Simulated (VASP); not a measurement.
# Moments of SrMn2As2 at several levels of theory, part 2 of 2

Aim: the magnetic moments of SrMn2As2 at several levels of theory. The starting structure is a computed structure from the Materials Project. The reference starts from antiferromagnetic moments, in one pattern that fits into this cell.

VASP 6.6.1.

Results so far: PBEsol 3.42 μB on Mn; LDA 3.16 μB on Mn; PBE 3.46 μB on Mn.

### Step 5. Run with r2SCAN

Level of this step: r2SCAN, spin-polarised from an antiferromagnetic start; plane waves and PAW (Sr_sv, As, Mn_pv) (VASP).

r2SCAN adds the kinetic-energy density, costs more than a GGA and is run with LASPH.

File INCAR:

```
SYSTEM = SrMn2As2
PREC = Accurate
ENCUT = 400
EDIFF = 1E-07
NELM = 200
ISMEAR = 1
SIGMA = 0.15
LREAL = .FALSE.
ALGO = Normal
METAGGA = R2SCAN
LASPH = .TRUE.
NBANDS = 31
ISPIN = 2
MAGMOM = 0 0 0 4.8 -4.8
LMAXMIX = 4
LORBIT = 11
LWAVE = .FALSE.
LCHARG = .FALSE.
KPAR = 8
```

File POSCAR:

```
SrMn2As2
1.0
    4.0763099881      0.0000000000      0.0000000000
   -2.0381549941      3.5301880034      0.0000000000
    0.0000000000      0.0000000000      7.3514670000
Sr As Mn
1 2 2
Direct
    0.0000000000      0.0000000000      0.0000000000
    0.3333333333      0.6666666667      0.2820430000
    0.6666666667      0.3333333333      0.7179570000
    0.3333333333      0.6666666667      0.6123170000
    0.6666666667      0.3333333333      0.3876830000
```

File KPOINTS:

```
Automatic mesh
0
Gamma
8 8 4
0 0 0
```

Potentials, in the order of the species: Sr_sv, As and Mn_pv (PBE family, release 64).

The run is started by

```
> mpirun -np 8 vasp_std
```

The log of the run:

```text
[banner, memory and clock lines left out]
running    8 mpi-ranks, on    1 nodes
[...]
[... a notice as in an earlier step ...]

 [... a notice as in an earlier step ...]

 LDA part: xc-table for (None), standard interpolation
 POSCAR, INCAR and KPOINTS ok, starting setup
[...]
entering main loop
       N       E                     dE             d eps       ncg     rms          rms(c)
DAV:   1     0.354162820185E+03    0.35416E+03   -0.22141E+04  4780   0.131E+03
DAV:   2    -0.608217537234E+02   -0.41498E+03   -0.39839E+03  4541   0.389E+02
DAV:   3    -0.891313478750E+02   -0.28310E+02   -0.27561E+02  5603   0.105E+02
DAV:   4    -0.903294913897E+02   -0.11981E+01   -0.11876E+01  7087   0.177E+01
[...]
DAV:  20    -0.784732951929E+02   -0.20470E-06   -0.26143E-08  2730   0.930E-04    0.573E-04
DAV:  21    -0.784732948407E+02    0.35222E-06   -0.84008E-09  2583   0.468E-04    0.228E-04
DAV:  22    -0.784732948017E+02    0.38977E-07   -0.52598E-09  2506   0.336E-04
   1 F= -.78473295E+02 E0= -.78473975E+02  d E =0.204028E-02  mag=     0.0000
```

It took 76 s on 8 MPI ranks of AMD EPYC 9R45, shared host; peak memory 2.6 GiB.

From OUTCAR (step 5):

```text
  Total        5.5064168      5.5064168      2.2355415     -0.0000000      0.0000000     -0.0000000
  in kB       83.3951159     83.3951159     33.8574521     -0.0000000      0.0000000     -0.0000000
  external PRESSURE =      66.8825613 kB  Pullay stress =       0.0000000 kB

 POSITION                                       TOTAL-FORCE (eV/Angst)
 -----------------------------------------------------------------------------------
      0.00000      0.00000      0.00000         0.000000      0.000000     -0.000000
     -0.00000      2.35346      2.07343         0.000000      0.000000     -0.856289
      2.03815      1.17673      5.27804         0.000000      0.000000      0.856289
     -0.00000      2.35346      4.50143        -0.000000      0.000000      0.039290
      2.03815      1.17673      2.85004        -0.000000      0.000000     -0.039290
 -----------------------------------------------------------------------------------
    total drift:                               -0.000000      0.000000      0.000000

  FREE ENERGIE OF THE ION-ELECTRON SYSTEM (eV)
  ---------------------------------------------------
  free  energy   TOTEN  =       -78.4732948017 eV

  energy  without entropy=      -78.4753350845  energy(sigma->0) =      -78.47397490

 magnetization (x)
# of ion       s       p       d       tot
------------------------------------------
    1        0.000   0.000   0.000   0.000
    2       -0.001   0.022  -0.010   0.011
    3        0.001  -0.022   0.010  -0.011
    4        0.050   0.070   3.824   3.944
    5       -0.050  -0.070  -3.824  -3.944
--------------------------------------------------
tot         -0.000   0.000   0.000  -0.000

[... 2 parts as in an earlier step ...]

[... 1 further part left out ...]
[key lines of the parts left out:]
E-fermi :   5.5197
```

r2SCAN: the moments inside the Mn spheres have a mean size of 3.94 μB, and the cell carries 0.00 μB, with no gap.

### Step 6. Run with PBEsol + spin-orbit coupling

Spin-orbit coupling is switched on in this step.

File INCAR:

```
SYSTEM = SrMn2As2
PREC = Accurate
ENCUT = 400
EDIFF = 1E-07
NELM = 200
ISMEAR = 1
SIGMA = 0.15
LREAL = .FALSE.
ALGO = Normal
GGA = PS
LNONCOLLINEAR = .TRUE.
MAGMOM = 0 0 0 0 0 0 0 0 0 0 0 4.8 0 0 -4.8
NBANDS = 58
GGA_COMPAT = .FALSE.
LASPH = .TRUE.
LSORBIT = .TRUE.
LORBMOM = .TRUE.
ISYM = -1
LMAXMIX = 4
LORBIT = 11
LWAVE = .FALSE.
LCHARG = .FALSE.
KPAR = 8
```

POSCAR is that of step 5.

KPOINTS is that of step 5.

The run is started by

```
> mpirun -np 8 vasp_ncl
```

The log of the run:

```text
[banner, memory and clock lines left out]
running    8 mpi-ranks, on    1 nodes
[...]
[... a notice as in an earlier step ...]

 [... a notice as in an earlier step ...]

 LDA part: xc-table for (Slater+PW92), standard interpolation
 POSCAR, INCAR and KPOINTS ok, starting setup
[...]
entering main loop
       N       E                     dE             d eps       ncg     rms          rms(c)
DAV:   1     0.431285912952E+03    0.43129E+03   -0.21119E+04 33904   0.135E+03
DAV:   2     0.637564356442E+01   -0.42491E+03   -0.40998E+03 31192   0.408E+02
DAV:   3    -0.353879004109E+02   -0.41764E+02   -0.40571E+02 42922   0.124E+02
DAV:   4    -0.372563634237E+02   -0.18685E+01   -0.18498E+01 38750   0.225E+01
[...]
DAV:  62    -0.340900276652E+02   -0.11818E-06   -0.71556E-06 27668   0.185E-02    0.318E-03
DAV:  63    -0.340900277861E+02   -0.12096E-06   -0.11070E-07 25484   0.247E-03    0.322E-03
DAV:  64    -0.340900277953E+02   -0.92250E-08   -0.17954E-07 25280   0.281E-03
   1 F= -.34090028E+02 E0= -.34089559E+02  d E =-.140720E-02  mag=    -0.0005     0.0001    -0.0003
```

Wall time 11 min (8 MPI ranks); peak memory 12 GiB; 84 min of CPU time.

OUTCAR, selected parts (step 6):

```text
  Total        0.5734799      0.5794269     -2.2347377      0.0050865      0.0028560     -0.0049841
  in kB        8.6853986      8.7754663    -33.8452780      0.0770359      0.0432544     -0.0754842
  external PRESSURE =      -5.4614711 kB  Pullay stress =       0.0000000 kB

 POSITION                                       TOTAL-FORCE (eV/Angst)
 -----------------------------------------------------------------------------------
      0.00000      0.00000      0.00000         0.000933     -0.000393     -0.001311
     -0.00000      2.35346      2.07343         0.001580     -0.000760     -0.000192
      2.03815      1.17673      5.27804         0.000341     -0.000047     -0.001832
     -0.00000      2.35346      4.50143        -0.003347      0.001704     -0.338010
      2.03815      1.17673      2.85004         0.000493     -0.000504      0.341345
 -----------------------------------------------------------------------------------
    total drift:                               -0.004559      0.001936      0.005105

  FREE ENERGIE OF THE ION-ELECTRON SYSTEM (eV)
  ---------------------------------------------------
  free  energy   TOTEN  =       -34.0900277953 eV

  energy  without entropy=      -34.0886205956  energy(sigma->0) =      -34.08955873

 magnetization (x)
# of ion       s       p       d       tot
------------------------------------------
    1       -0.000  -0.000  -0.000  -0.000
    2       -0.000  -0.000   0.000  -0.000
    3       -0.000  -0.000  -0.000  -0.000
    4       -0.000  -0.000  -0.001  -0.001
    5        0.000   0.000   0.001   0.001
--------------------------------------------------
tot         -0.000  -0.000  -0.000  -0.000

 magnetization (y)
# of ion       s       p       d       tot
------------------------------------------
    1       -0.000  -0.000   0.000  -0.000
    2       -0.000  -0.000   0.000  -0.000
    3        0.000  -0.000   0.000  -0.000
    4        0.000   0.000   0.000   0.000
    5        0.000   0.000  -0.000  -0.000
--------------------------------------------------
tot          0.000   0.000   0.000   0.000

 magnetization (z)
# of ion       s       p       d       tot
------------------------------------------
    1        0.000  -0.000   0.000   0.000
    2        0.000   0.028  -0.010   0.019
    3       -0.000  -0.028   0.010  -0.018
    4        0.040   0.053   3.324   3.417
    5       -0.040  -0.054  -3.323  -3.417
--------------------------------------------------
tot          0.000   0.000   0.000   0.001

[... 1 part as in an earlier step ...]

[... 2 further parts left out ...]
[key lines of the parts left out:]
E-fermi :   5.0796
```

PBEsol + spin-orbit coupling: the moments inside the Mn spheres have a mean size of 3.42 μB, and the cell carries 0.00 μB, with no gap.

### Step 7. Run with HSE06

HSE06 mixes in a quarter of exact exchange at short range, at far higher cost; in semiconductors this cures much of the gap error, while metals seldom gain. This run uses a 6×6×3 mesh. Its starting orbitals come from a semilocal run on the same mesh, not shown.

File INCAR:

```
SYSTEM = SrMn2As2
PREC = Accurate
ENCUT = 400
EDIFF = 1E-07
NELM = 200
ISMEAR = 1
SIGMA = 0.15
LREAL = .FALSE.
ALGO = Normal
LHFCALC = .TRUE.
AEXX = 0.25
GGA = PE
HFSCREEN = 0.2
LASPH = .TRUE.
NBANDS = 31
ISPIN = 2
MAGMOM = 0 0 0 4.8 -4.8
LMAXMIX = 4
PRECFOCK = Fast
LORBIT = 11
LWAVE = .FALSE.
LCHARG = .FALSE.
KPAR = 8
```

POSCAR is that of step 6.

File KPOINTS:

```
Automatic mesh
0
Gamma
6 6 3
0 0 0
```

The run is started by

```
> mpirun -np 8 vasp_std
```

The log of the run:

```text
[banner, memory and clock lines left out]
running    8 mpi-ranks, on    1 nodes
[...]
[... a notice as in an earlier step ...]

 LDA part: xc-table for (Slater+PW92), standard interpolation
 found WAVECAR, reading the header
 POSCAR, INCAR and KPOINTS ok, starting setup
[...]
reading WAVECAR
 the WAVECAR file was read successfully
 initial charge from wavefunction
 entering main loop
       N       E                     dE             d eps       ncg     rms          rms(c)
DAV:   1    -0.425225923328E+02   -0.42523E+02   -0.27022E+00  2570   0.187E+01    0.782E+00
DAV:   2    -0.430582348661E+02   -0.53564E+00   -0.12171E+00  2667   0.931E+00    0.554E+00
DAV:   3    -0.431175166149E+02   -0.59282E-01   -0.27233E-01  2569   0.306E+00    0.348E+00
DAV:   4    -0.431158185472E+02    0.16981E-02   -0.33199E-02  2617   0.105E+00    0.206E+00
[...]
DAV:  10    -0.431155901621E+02    0.25531E-05   -0.39660E-06  3001   0.111E-02    0.749E-02
DAV:  11    -0.431155895332E+02    0.62890E-06   -0.11924E-06  2585   0.753E-03    0.438E-02
DAV:  12    -0.431155896076E+02   -0.74381E-07   -0.37620E-07  2277   0.386E-03
   1 F= -.43115590E+02 E0= -.43115763E+02  d E =0.521154E-03  mag=     0.0000
```

The job ended after 21 min (8 MPI ranks; peak memory 3 GiB; 2.8 h of CPU time).

OUTCAR, selected parts (step 7):

```text
 POSITION                                       TOTAL-FORCE (eV/Angst)
 -----------------------------------------------------------------------------------
      0.00000      0.00000      0.00000         0.000000      0.000000      0.000000
     -0.00000      2.35346      2.07343        -0.000000     -0.000000     -1.443844
      2.03815      1.17673      5.27804         0.000000      0.000000      1.443844
     -0.00000      2.35346      4.50143        -0.000000      0.000000      0.306324
      2.03815      1.17673      2.85004        -0.000000     -0.000000     -0.306324
 -----------------------------------------------------------------------------------
    total drift:                               -0.000001      0.000000      0.000001

  FREE ENERGIE OF THE ION-ELECTRON SYSTEM (eV)
  ---------------------------------------------------
  free  energy   TOTEN  =       -43.1155896076 eV

  energy  without entropy=      -43.1161107613  energy(sigma->0) =      -43.11576333

 magnetization (x)
# of ion       s       p       d       tot
------------------------------------------
    1        0.000   0.000   0.000   0.000
    2        0.001   0.015  -0.009   0.007
    3       -0.001  -0.015   0.009  -0.007
    4        0.049   0.070   4.084   4.203
    5       -0.049  -0.070  -4.084  -4.203
--------------------------------------------------
tot          0.000   0.000   0.000   0.000

[... 1 part as in an earlier step ...]

[... 2 further parts left out ...]
[key lines of the parts left out:]
E-fermi :   5.5961
```

HSE06: the moments inside the Mn spheres have a mean size of 4.20 μB, and the cell carries 0.00 μB, with a gap of 0.41 eV on the mesh.

### Step 8. Run with PBEsol from a ferromagnetic start

File INCAR:

```
SYSTEM = SrMn2As2
PREC = Accurate
ENCUT = 400
EDIFF = 1E-07
NELM = 200
ISMEAR = 1
SIGMA = 0.15
LREAL = .FALSE.
ALGO = Normal
GGA = PS
NBANDS = 37
ISPIN = 2
MAGMOM = 0 0 0 4.8 4.8
LASPH = .TRUE.
LMAXMIX = 4
LORBIT = 11
LWAVE = .FALSE.
LCHARG = .FALSE.
KPAR = 8
```

POSCAR is that of step 7.

File KPOINTS:

```
Automatic mesh
0
Gamma
8 8 4
0 0 0
```

The run is started by

```
> mpirun -np 8 vasp_std
```

The log of the run:

```text
[... set-up lines as in an earlier step ...]
 entering main loop
       N       E                     dE             d eps       ncg     rms          rms(c)
DAV:   1     0.378773803358E+03    0.37877E+03   -0.20900E+04  5652   0.106E+03
DAV:   2    -0.112544273585E+02   -0.39003E+03   -0.37158E+03  5378   0.323E+02
DAV:   3    -0.356057224714E+02   -0.24351E+02   -0.23849E+02  6246   0.868E+01
DAV:   4    -0.364598333584E+02   -0.85411E+00   -0.84838E+00  8048   0.131E+01
[...]
DAV:  16    -0.334306594192E+02   -0.76570E-06   -0.12148E-05  6402   0.178E-02    0.147E-02
DAV:  17    -0.334306585531E+02    0.86611E-06   -0.36322E-06  6651   0.127E-02    0.399E-03
DAV:  18    -0.334306585704E+02   -0.17283E-07   -0.63845E-07  5458   0.318E-03
   1 F= -.33430659E+02 E0= -.33431462E+02  d E =0.241172E-02  mag=     5.5284
```

It took 21 s on 8 MPI ranks; peak memory 2.5 GiB.

OUTCAR, selected parts (step 8):

```text
  Total       -3.2515460     -3.2515460     -3.1942790      0.0000000     -0.0000000     -0.0000000
  in kB      -49.2449200    -49.2449200    -48.3776065      0.0000000     -0.0000000     -0.0000000
  external PRESSURE =     -48.9558155 kB  Pullay stress =       0.0000000 kB

 POSITION                                       TOTAL-FORCE (eV/Angst)
 -----------------------------------------------------------------------------------
      0.00000      0.00000      0.00000         0.000000      0.000000      0.000000
     -0.00000      2.35346      2.07343        -0.000000      0.000000      0.336717
      2.03815      1.17673      5.27804         0.000000      0.000000     -0.336717
     -0.00000      2.35346      4.50143        -0.000000     -0.000000     -0.127690
      2.03815      1.17673      2.85004         0.000000      0.000000      0.127690
 -----------------------------------------------------------------------------------
    total drift:                               -0.000000      0.000000      0.000000

  FREE ENERGIE OF THE ION-ELECTRON SYSTEM (eV)
  ---------------------------------------------------
  free  energy   TOTEN  =       -33.4306585704 eV

  energy  without entropy=      -33.4330702863  energy(sigma->0) =      -33.43146248

 magnetization (x)
# of ion       s       p       d       tot
------------------------------------------
    1       -0.001  -0.002   0.005   0.001
    2       -0.003  -0.115   0.010  -0.108
    3       -0.003  -0.115   0.010  -0.108
    4        0.027   0.024   2.694   2.744
    5        0.027   0.024   2.694   2.744
--------------------------------------------------
tot          0.046  -0.186   5.412   5.273

[... 1 part as in an earlier step ...]

[... 2 further parts left out ...]
[key lines of the parts left out:]
E-fermi :   4.8014
```

PBEsol from a ferromagnetic start: the moments inside the Mn spheres have a mean size of 2.74 μB, and the cell carries 5.53 μB, with no gap. Against the antiferromagnetic start the energy is +103.7 meV an atom.

### Step 9. All runs side by side

```csv
run,mean size of the moment on Mn (μB),cell (μB),gap on the mesh (eV),core minutes
PBEsol,3.42,0.0,none,2.8
LDA,3.16,0.0,none,2.35
PBE,3.46,0.0,none,2.8
r2SCAN,3.94,0.0,none,10.1
PBEsol + spin-orbit coupling,3.42,0.0,none,84.3
HSE06,4.2,0.0,0.41,168.0
PBEsol from a ferromagnetic start,2.74,5.53,none,2.8
```

Core minutes are wall time times ranks of the run shown, on a shared host.

### Step 10. Summary of results

```
mean size of the moment on Mn, PBEsol                            : 3.42 μB
mean size of the moment on Mn, LDA                               : 3.16 μB
mean size of the moment on Mn, PBE                               : 3.46 μB
mean size of the moment on Mn, r2SCAN                            : 3.94 μB
mean size of the moment on Mn, PBEsol + spin-orbit coupling      : 3.42 μB
mean size of the moment on Mn, HSE06                             : 4.20 μB
mean size of the moment on Mn, PBEsol from a ferromagnetic start : 2.74 μB
```

**Reading.** From the same magnetic start, the Mn moment of SrMn2As2 lies between 3.16 μB (LDA) and 4.20 μB (HSE06). With PBEsol the antiferromagnetic start ends lower, by 103.7 meV an atom. Not all runs use one mesh, which bears on small differences. Orbital moments aren't included. Experiment finds antiferromagnetic order in this phase at low temperature (arxiv:1605.02004), which need not be an order tried here. Moments are counted inside the PAW spheres, so the part between the atoms is missing from them. The magnetic order was set by hand and not searched for; longer or canted orders weren't tried. The orders are compared on one fixed geometry, and relaxing each could change the distance or its sign. Further runs on this material are not shown.

[Lines on the potential files, build, host, timing and source positions are cut from VASP's logs without a mark.]

[Logs are printed without paths, hosts, clocks, repeated set-up lines and the standing remarks that a program may print on its own settings, such as how far it seeks lower states.]

[Hosts, paths, dates, database ids (printed as entryN), source tags and the programs' standing remarks are cut or masked in the printed files.]
